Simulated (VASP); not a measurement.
# TiSe$_{2}$ (1T layered): computed properties

These are r2SCAN meta-GGA, VASP's PBE PAW potentials (set 64) (plane waves; VASP 6.6.1) values and carry that method's errors.

```json
{
 "space_group": "P-3m1 (164)",
 "cell": "a = b = 3.555 Å, c = 6.277 Å, α = β = 90.00°, γ = 120.00°",
 "volume_per_atom": "22.90 Å^3/atom",
 "band gap (over mesh and band path)": "none (metal, semimetal or under 0.01 eV)",
 "density": "4.98 g/cm³"
}
```

```
TiSe2
1.0
    1.77740    -3.07854     0.00000
    1.77740     3.07854     0.00000
    0.00000     0.00000     6.27710
Ti Se
1 2
Direct
  0.00000   0.00000   0.00000
  0.33333   0.66667   0.24286
  0.66667   0.33333   0.75714
```

Measured: a 3.536 Å (computed value off by +0.5 %), as given by Torbjörn Björkman, The Journal of Chemical Physics (2014), arXiv:1406.2436; c 5.996 Å (computed value off by +4.7 %), as given by Torbjörn Björkman, The Journal of Chemical Physics (2014), arXiv:1406.2436 [zero-point anharmonic expansion removed (computed with revB86b-DF2); no thermal correction]. The calculation is for a static lattice, while the measured a holds thermal and zero-point effects, which are part of the difference.

The compound is TiSe2 in the 1T layered structure. It was relaxed first, which changed the volume by +5 %. Symmetry was kept, so distortions that lower it aren't found.
